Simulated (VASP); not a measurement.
# CrPbO3 (Pm-3m) in VASP: single point with PBEsol+U

Aim: the single point of CrPbO3 with PBEsol+U.

All numbers are computed with VASP 6.6.1; they aren't measurements. Logs are shortened: lines on timing, memory, paths and dates and some standing lists are left out, and cuts for length are marked.

**1. The cell of the first run**

It takes space group Pm-3m (No. 221, cubic). Conventional cell: a = 3.917 Å, b = 3.917 Å, c = 3.917 Å, α = 90.00°, β = 90.00°, γ = 90.00°. Cr (site symmetry m-3m) has 6 O at 1.96 Å within 2.6 Å. Within 3.7 Å of Pb (site symmetry m-3m) lie 12 O at 2.77 Å and 8 Cr at 3.39 Å. Within 2.6 Å of O (site symmetry 4/mmm) lie 2 Cr at 1.96 Å.

**2. Single point, PBEsol+U, collinear spin, ferromagnetic start**

Input file INCAR:

```
SYSTEM = CrPbO3
PREC = Accurate
ENCUT = 700
EDIFF = 1E-6
ISMEAR = 0
SIGMA = 0.1
LREAL = .False.
LASPH = .True.
NELM = 200
ALGO = Normal
ISIF = 2
LWAVE = .False.
LCHARG = .False.
ISPIN = 2
MAGMOM = 3 0 0 0 0
LORBIT = 11
LMAXMIX = 4
LDAU = .True.
LDAUTYPE = 2
LDAUL = 2 -1 -1
LDAUU = 3 0 0
LDAUJ = 0 0 0
LDAUPRINT = 1
GGA = PS
NBANDS = 35
GGA_COMPAT = .False.
```

Input file KPOINTS:

```
regular mesh
0
Gamma
  6 6 6
  0 0 0
```

Input file POSCAR:

```
CrPbO3
1.0
    3.9170570000      0.0000000000      0.0000000000
    0.0000000000      3.9170570000      0.0000000000
    0.0000000000      0.0000000000      3.9170570000
Cr Pb O
1 1 3
Direct
    0.0000000000      0.0000000000      0.0000000000
    0.5000000000      0.5000000000      0.5000000000
    0.0000000000      0.0000000000      0.5000000000
    0.0000000000      0.5000000000      0.0000000000
    0.5000000000      0.0000000000      0.0000000000
```

Potentials or basis: VASP PAW PBE potentials, release 64 (Cr_sv, Pb_d, O).

The run is started by

```console
$ cat potpaw_PBE.64/Cr_sv/POTCAR potpaw_PBE.64/Pb_d/POTCAR potpaw_PBE.64/O/POTCAR > POTCAR
$ mpirun -np 1 vasp_std > vasp.out
```

OUTCAR:

```text
SYSTEM = CrPbO3
   PREC = Accurate
   ENCUT = 700
   EDIFF = 1E-6
   ISMEAR = 0
   LREAL = .False.
   LASPH = .True.
   NELM = 200
   ISIF = 2
   ISPIN = 2
   LORBIT = 11
   GGA = PS

 ion  position               nearest neighbor table
   1  0.000  0.000  0.000-   3 1.96   4 1.96   5 1.96   3 1.96   4 1.96   5 1.96   2 3.39   2 3.39
                             2 3.39   2 3.39   2 3.39   2 3.39   2 3.39   2 3.39
   2  0.500  0.500  0.500-   3 2.77   4 2.77   5 2.77   4 2.77   5 2.77   3 2.77   5 2.77   5 2.77
                             3 2.77   4 2.77   4 2.77   3 2.77   1 3.39   1 3.39   1 3.39   1 3.39
   3  0.000  0.000  0.500-   1 1.96   1 1.96   2 2.77   2 2.77   2 2.77   2 2.77
   4  0.000  0.500  0.000-   1 1.96   1 1.96   2 2.77   2 2.77   2 2.77   2 2.77
   5  0.500  0.000  0.000-   1 1.96   1 1.96   2 2.77   2 2.77   2 2.77   2 2.77

  LATTYP: Found a simple cubic cell.
 ALAT       =     3.9170570000

  Lattice vectors:

 A1 = (   3.9170570000,   0.0000000000,   0.0000000000)
 A2 = (   0.0000000000,   3.9170570000,   0.0000000000)
 A3 = (   0.0000000000,   0.0000000000,   3.9170570000)

Analysis of symmetry for initial positions (statically):
=====================================================================
 Subroutine PRICEL returns:
 Original cell was already a primitive cell.

 Routine SETGRP: Setting up the symmetry group for a
 simple cubic supercell.

 Subroutine GETGRP returns: Found 48 space group operations
 (whereof 48 operations were pure point group operations)
 out of a pool of 48 trial point group operations.

The static configuration has the point symmetry O_h .

Analysis of symmetry for dynamics (positions and initial velocities):
=====================================================================
 Subroutine PRICEL returns:
 Original cell was already a primitive cell.

 Routine SETGRP: Setting up the symmetry group for a
 simple cubic supercell.

 Subroutine GETGRP returns: Found 48 space group operations
 (whereof 48 operations were pure point group operations)
 out of a pool of 48 trial point group operations.

The dynamic configuration has the point symmetry O_h .

Analysis of structural, dynamic, and magnetic symmetry:
=====================================================================
 Subroutine PRICEL returns:
 Original cell was already a primitive cell.

 Routine SETGRP: Setting up the symmetry group for a
 simple cubic supercell.

 Subroutine GETGRP returns: Found 48 space group operations
 (whereof 48 operations were pure point group operations)
 out of a pool of 48 trial point group operations.

The overall configuration has the point symmetry O_h .

 Subroutine INISYM returns: Found 48 space group operations
 (whereof 48 operations are pure point group operations),
 and found     1 'primitive' translations

----------------------------------------------------------------------------------------

                                     Primitive cell

  volume of cell :      60.1007

  direct lattice vectors                    reciprocal lattice vectors
     3.917057000  0.000000000  0.000000000     0.255293706  0.000000000  0.000000000
     0.000000000  3.917057000  0.000000000     0.000000000  0.255293706  0.000000000
     0.000000000  0.000000000  3.917057000     0.000000000  0.000000000  0.255293706

  length of vectors
     3.917057000  3.917057000  3.917057000     0.255293706  0.255293706  0.255293706

  position of ions in fractional coordinates (direct lattice)
     0.000000000  0.000000000  0.000000000
     0.500000000  0.500000000  0.500000000
     0.000000000  0.000000000  0.500000000
     0.000000000  0.500000000  0.000000000
     0.500000000  0.000000000  0.000000000

  ion indices of the primitive-cell ions
   primitive index   ion index
                 1           1
                 2           2
                 3           3
                 4           4
                 5           5

----------------------------------------------------------------------------------------

 KPOINTS: regular mesh

Automatic generation of k-mesh.
 Grid dimensions read from file:
 generate k-points for:    6    6    6

 Generating k-lattice:

  Cartesian coordinates                     Fractional coordinates (reciprocal lattice)
     0.042548951  0.000000000  0.000000000     0.166666667  0.000000000  0.000000000
     0.000000000  0.042548951  0.000000000     0.000000000  0.166666667  0.000000000
     0.000000000  0.000000000  0.042548951     0.000000000  0.000000000  0.166666667
[... 46 lines left out ...]
   ISPIN  =      2    spin polarized calculation?
   LNONCOLLINEAR =      F non collinear calculations
   LSORBIT =      F    spin-orbit coupling
   LASPH  =      T    aspherical Exc in radial PAW
   ENCUT  =  700.0 eV  51.45 Ry    7.17 a.u.   8.45  8.45  8.45*2*pi/ulx,y,z
   NELM   =    200;   NELMIN=  2; NELMDL= -5     # of ELM steps
   EDIFF  = 0.1E-05   stopping-criterion for ELM
   LREAL  =      F    real-space projection
   EDIFFG = 0.1E-04   stopping-criterion for IOM
   NSW    =      0    number of steps for IOM
   IBRION =     -1    ionic relax: 0-MD 1-quasi-New 2-CG
   NFREE  =      0    steps in history (QN), initial steepest desc. (CG)
   ISIF   =      2    stress and relaxation
   ISYM   =      2    0-nonsym 1-usesym 2-fastsym
   POTIM  = 0.5000    time-step for ionic-motion
   TEBEG  =    0.0;   TEEND  =   0.0 temperature during run
   PSTRESS=    0.0 pullay stress
   NELECT =      46.0000    total number of electrons
   NUPDOWN=      -1.0000    fix difference up-down
   EMIN   =  10.00;   EMAX   =-10.00  energy-range for DOS
   EFERMI =   0.00;   METHOD = LEGACY
   ISMEAR =     0;   SIGMA  =   0.10  broadening in eV -4-tet -1-fermi 0-gaus
   EFERMI_NEDOS =   21; number of points for ismear=-14 and -15
   IALGO  =     38    algorithm
   IMIX   =      4    mixing-type and parameters
     AMIX     =   0.40;   BMIX     =  1.00
     AMIX_MAG =   1.60;   BMIX_MAG =  1.00
  volume/ion in A,a.u.               =      12.02        81.12
  Fermi-wavevector in a.u.,A,eV,Ry     =   1.497502  2.829869 30.511251  2.242514
  Thomas-Fermi vector in A             =   2.609382
   LORBIT       =     11    0 simple, 1 ext, 2 COOP (PROOUT), +10 PAW based schemes
 LDA+U is selected, type is set to LDAUTYPE =  2
   angular momentum for each species LDAUL =     2   -1   -1
   U (eV)           for each species LDAUU =   3.0  0.0  0.0
   J (eV)           for each species LDAUJ =   0.0  0.0  0.0
   GGA     = PS    functional components
   LHFCALC =     F    Hartree Fock is set to
   AEXX    =    0.0000 exact exchange contribution
   IVDW    =     0    specifies the selected vdW correction
   LEPSILON=     F    determine dielectric tensor
   LRPA    =     F    only Hartree local field effects (RPA)
 spin polarized calculation
 Gauss-broadening in eV      SIGMA  =   0.10
  energy-cutoff  :      700.00
  volume of cell :       60.10
 maximum number of plane-waves:      2560
 NGX is ok and might be reduce to    36
   NGX = 17   NGY = 17   NGZ = 17

atom =   1  type =  1  l = 2

 onsite density matrix

spin component  1

  0.7535  0.0000 -0.0000  0.0000 -0.0000
  0.0000  0.7535  0.0000  0.0000  0.0000
 -0.0000  0.0000  0.2542 -0.0000 -0.0000
  0.0000  0.0000 -0.0000  0.7535 -0.0000
 -0.0000  0.0000 -0.0000 -0.0000  0.2542

spin component  2

  0.0693 -0.0000  0.0000 -0.0000  0.0000
 -0.0000  0.0693 -0.0000 -0.0000 -0.0000
  0.0000 -0.0000  0.1844  0.0000  0.0000
 -0.0000 -0.0000  0.0000  0.0693  0.0000
  0.0000 -0.0000  0.0000  0.0000  0.1844

 occupancies and eigenvectors

  o =  0.0693  v =  0.0000  0.0000  0.0000  0.0000  0.0000  0.0000  0.9971 -0.0000  0.0760 -0.0000      0.0000  0.0000  0.0000  0.0000  0.0000  0.0000  0.0000  0.0000  0.0000  0.0000
  o =  0.0693  v =  0.0000  0.0000  0.0000  0.0000  0.0000  0.0000 -0.0760 -0.0000  0.9971  0.0000      0.0000  0.0000  0.0000  0.0000  0.0000  0.0000  0.0000  0.0000  0.0000  0.0000
  o =  0.0693  v =  0.0000  0.0000  0.0000  0.0000  0.0000  1.0000  0.0000  0.0000  0.0000  0.0000      0.0000  0.0000  0.0000  0.0000  0.0000  0.0000  0.0000  0.0000  0.0000  0.0000
  o =  0.1844  v =  0.0000  0.0000  0.0000  0.0000  0.0000  0.0000 -0.0000 -0.2730 -0.0000  0.9620      0.0000  0.0000  0.0000  0.0000  0.0000  0.0000  0.0000  0.0000  0.0000  0.0000
  o =  0.1844  v =  0.0000  0.0000  0.0000  0.0000  0.0000  0.0000 -0.0000 -0.9620  0.0000 -0.2730      0.0000  0.0000  0.0000  0.0000  0.0000  0.0000  0.0000  0.0000  0.0000  0.0000
  o =  0.2542  v =  0.0000  0.0000  0.9917  0.0000  0.1284  0.0000  0.0000  0.0000  0.0000  0.0000      0.0000  0.0000  0.0000  0.0000  0.0000  0.0000  0.0000  0.0000  0.0000  0.0000
  o =  0.2542  v =  0.0000  0.0000 -0.1284 -0.0000  0.9917  0.0000  0.0000  0.0000  0.0000  0.0000      0.0000  0.0000  0.0000  0.0000  0.0000  0.0000  0.0000  0.0000  0.0000  0.0000
  o =  0.7535  v =  0.0000 -0.9999  0.0000  0.0151  0.0000  0.0000  0.0000  0.0000  0.0000  0.0000      0.0000  0.0000  0.0000  0.0000  0.0000  0.0000  0.0000  0.0000  0.0000  0.0000
  o =  0.7535  v =  0.0000  0.0151 -0.0000  0.9999  0.0000  0.0000  0.0000  0.0000  0.0000  0.0000      0.0000  0.0000  0.0000  0.0000  0.0000  0.0000  0.0000  0.0000  0.0000  0.0000
  o =  0.7535  v =  1.0000  0.0000  0.0000  0.0000  0.0000  0.0000  0.0000  0.0000  0.0000  0.0000      0.0000  0.0000  0.0000  0.0000  0.0000  0.0000  0.0000  0.0000  0.0000  0.0000

 number of electron      46.0000017 magnetization       2.0003649

 Free energy of the ion-electron system (eV)
  ---------------------------------------------------
  ext. energy  EPLUGINS =         0.00000000
  ---------------------------------------------------
  free energy    TOTEN  =       -35.41299692 eV

  energy without entropy =      -35.39982262  energy(sigma->0) =      -35.40640977

 E-fermi :   6.7420     XC(G=0): -11.9636

 val. band max:        6.7174054334   @ k =   0.5000   0.3333   0.1667
 cond. band min:       6.7533815177   @ k =   0.5000   0.0000   0.0000
 fundamental gap:      0.0359760844
 Fermi energy:         6.7419677683

 spin component 1

 k-point     1 :       0.0000    0.0000    0.0000
  band No.  band energies     occupation
      1     -66.3296      1.00000
      2     -37.7183      1.00000
      3     -37.7183      1.00000
      4     -37.7183      1.00000
      5     -11.5606      1.00000
      6     -10.1339      1.00000
[... 749 lines left out ...]
     34      21.6450      0.00000
     35      25.4971      0.00000
 Fermi energy:         6.7419677683

 spin component 2

 k-point     1 :       0.0000    0.0000    0.0000
  band No.  band energies     occupation
      1     -63.8249      1.00000
      2     -35.2651      1.00000
      3     -35.2651      1.00000
      4     -35.2651      1.00000
      5     -11.6669      1.00000
      6     -10.2642      1.00000
[... 749 lines left out ...]
     34      21.9095      0.00000
     35      25.5910      0.00000

------------------------ aborting loop because EDIFF is reached ----------------------------------------

  FORCE on cell =-STRESS in cart. coord.  units (eV):
  Direction    XX          YY          ZZ          XY          YZ          ZX
  --------------------------------------------------------------------------------------
  -------------------------------------------------------------------------------------
  Total       -3.7414119     -3.7414119     -3.7414119      0.0000000     -0.0000000     -0.0000000
  in kB      -99.7393266    -99.7393266    -99.7393266      0.0000000     -0.0000000     -0.0000000
  external PRESSURE =     -99.7393266 kB  Pullay stress =       0.0000000 kB

 VOLUME and BASIS-vectors are now :
 -----------------------------------------------------------------------------
  energy-cutoff  :      700.00
  volume of cell :       60.10
      direct lattice vectors                 reciprocal lattice vectors
     3.917057000  0.000000000  0.000000000     0.255293706  0.000000000  0.000000000
     0.000000000  3.917057000  0.000000000     0.000000000  0.255293706  0.000000000
     0.000000000  0.000000000  3.917057000     0.000000000  0.000000000  0.255293706

 POSITION                                       TOTAL-FORCE (eV/Angst)
 -----------------------------------------------------------------------------------
      0.00000      0.00000      0.00000         0.000000      0.000000      0.000000
      1.95853      1.95853      1.95853         0.000000      0.000000      0.000000
      0.00000      0.00000      1.95853         0.000000      0.000000      0.000000
      0.00000      1.95853      0.00000         0.000000      0.000000      0.000000
      1.95853      0.00000      0.00000         0.000000      0.000000      0.000000
 -----------------------------------------------------------------------------------
    total drift:                                0.000000      0.000000     -0.000000

  FREE ENERGIE OF THE ION-ELECTRON SYSTEM (eV)
  ---------------------------------------------------
  free  energy   TOTEN  =       -35.4129969217 eV

  energy  without entropy=      -35.3998226154  energy(sigma->0) =      -35.40640977

 total charge

# of ion       s       p       d       tot
------------------------------------------
    1        2.138   6.031   3.322  11.491
    2        1.481   0.368   9.862  11.711
    3        1.560   3.399   0.000   4.959
    4        1.560   3.399   0.000   4.959
    5        1.560   3.399   0.000   4.959
--------------------------------------------------
tot          8.300  16.594  13.185  38.079

 magnetization (x)

# of ion       s       p       d       tot
------------------------------------------
    1        0.007   0.008   2.183   2.198
    2       -0.053   0.016  -0.002  -0.039
    3       -0.003  -0.108   0.000  -0.111
    4       -0.003  -0.108   0.000  -0.111
    5       -0.003  -0.108   0.000  -0.111
--------------------------------------------------
tot         -0.055  -0.301   2.182   1.825
```

Wall time 74 s (1 thread of Intel Xeon 6975P-C (Granite Rapids), shared host); peak memory 0.3 GiB.

What came out:

```
Free energy                                           : -35.4130 eV
Pressure                                              : -10.0 GPa
Band gap on the k mesh                                : zero (filled and empty bands overlap)
Net moment                                            : 2.00 μB per cell
Site moments                                          : Cr +2.20; Pb -0.04; O -0.11 μB
Valence electrons inside the program's atomic spheres : Cr 11.49; Pb 11.71; O 4.96
```

Eigenvalues of the final occupation matrices:
| site | spin | trace | eigenvalues |
| --- | --- | --- | --- |
| site 1 d | 1 | 2.77 | 0.25 0.25 0.75 0.75 0.75 |
| site 1 d | 2 | 0.58 | 0.07 0.07 0.07 0.18 0.18 |

Caveat: the cell stands under tension; the PAW data sets were made with another functional, which shifts forces and pressure a little; spin-orbit coupling is left out, which moves the levels of the heavy elements; a cell with one magnetic atom can't hold antiferromagnetic order, which such compounds often take.

The gap in the log of VASP goes by the Fermi energy; the results here count the filled bands.